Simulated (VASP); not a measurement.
Write the native input for VASP 6.6.1 that does the following.

```
Task                   : single point
Functional             : PBEsol
Potentials or basis    : VASP PAW PBE potentials, release 64 (K_sv, Pt)
Cutoff                 : 520 eV
k mesh                 : 6 × 6 × 6
Occupations            : gaussian, width 0.05 eV
Spin                   : no spin polarisation
Dipole correction      : no
Further INCAR settings : ALGO = Fast; EDIFF = 1e-07; NBANDS = 21
```

The structure of K2Pt lies in POSCAR:

```
K2Pt
1.0
    0.0000000000      3.7814631400      3.7814631400
    3.7814631400      0.0000000000      3.7814631400
    3.7814631400      3.7814631400      0.0000000000
K Pt
2 1
Direct
    0.7500000000      0.7500000000      0.7500000000
    0.2500000000      0.2500000000      0.2500000000
    0.0000000000      0.0000000000      0.0000000000
```

The cell comes from a database or a generator and needn't be the stable form of this composition.

The input as run:

INCAR

```
PREC = Accurate ; ENCUT = 520
EDIFF = 1E-7 ; ISMEAR = 0
SIGMA = 0.05 ; LREAL = False
LASPH = True ; NELM = 100
ALGO = Fast ; ISIF = 2
LWAVE = False ; LCHARG = False
GGA = PS ; NBANDS = 21
```

KPOINTS

```
regular mesh
0
Gamma
  6 6 6
```

Potentials or basis: VASP PAW PBE potentials, release 64 (K_sv, Pt).

The run is started by

```bash
$ cat potpaw_PBE.64/K_sv/POTCAR potpaw_PBE.64/Pt/POTCAR > POTCAR
$ mpirun -np 1 vasp_std > vasp.out
```

Results of the run:

- Pressure: -0.5 GPa
- Band gap on the k mesh: 1.33 eV, indirect (least direct gap 1.40 eV)

Caveat: the PAW data sets were made with another functional, which shifts forces and pressure a little; spin-orbit coupling is left out, which moves the levels of the heavy elements.

Run time: 61 s on 1 thread of Intel(R) Xeon(R) Platinum 8488C (Sapphire Rapids) (shared host), peak memory 0.25 GiB.
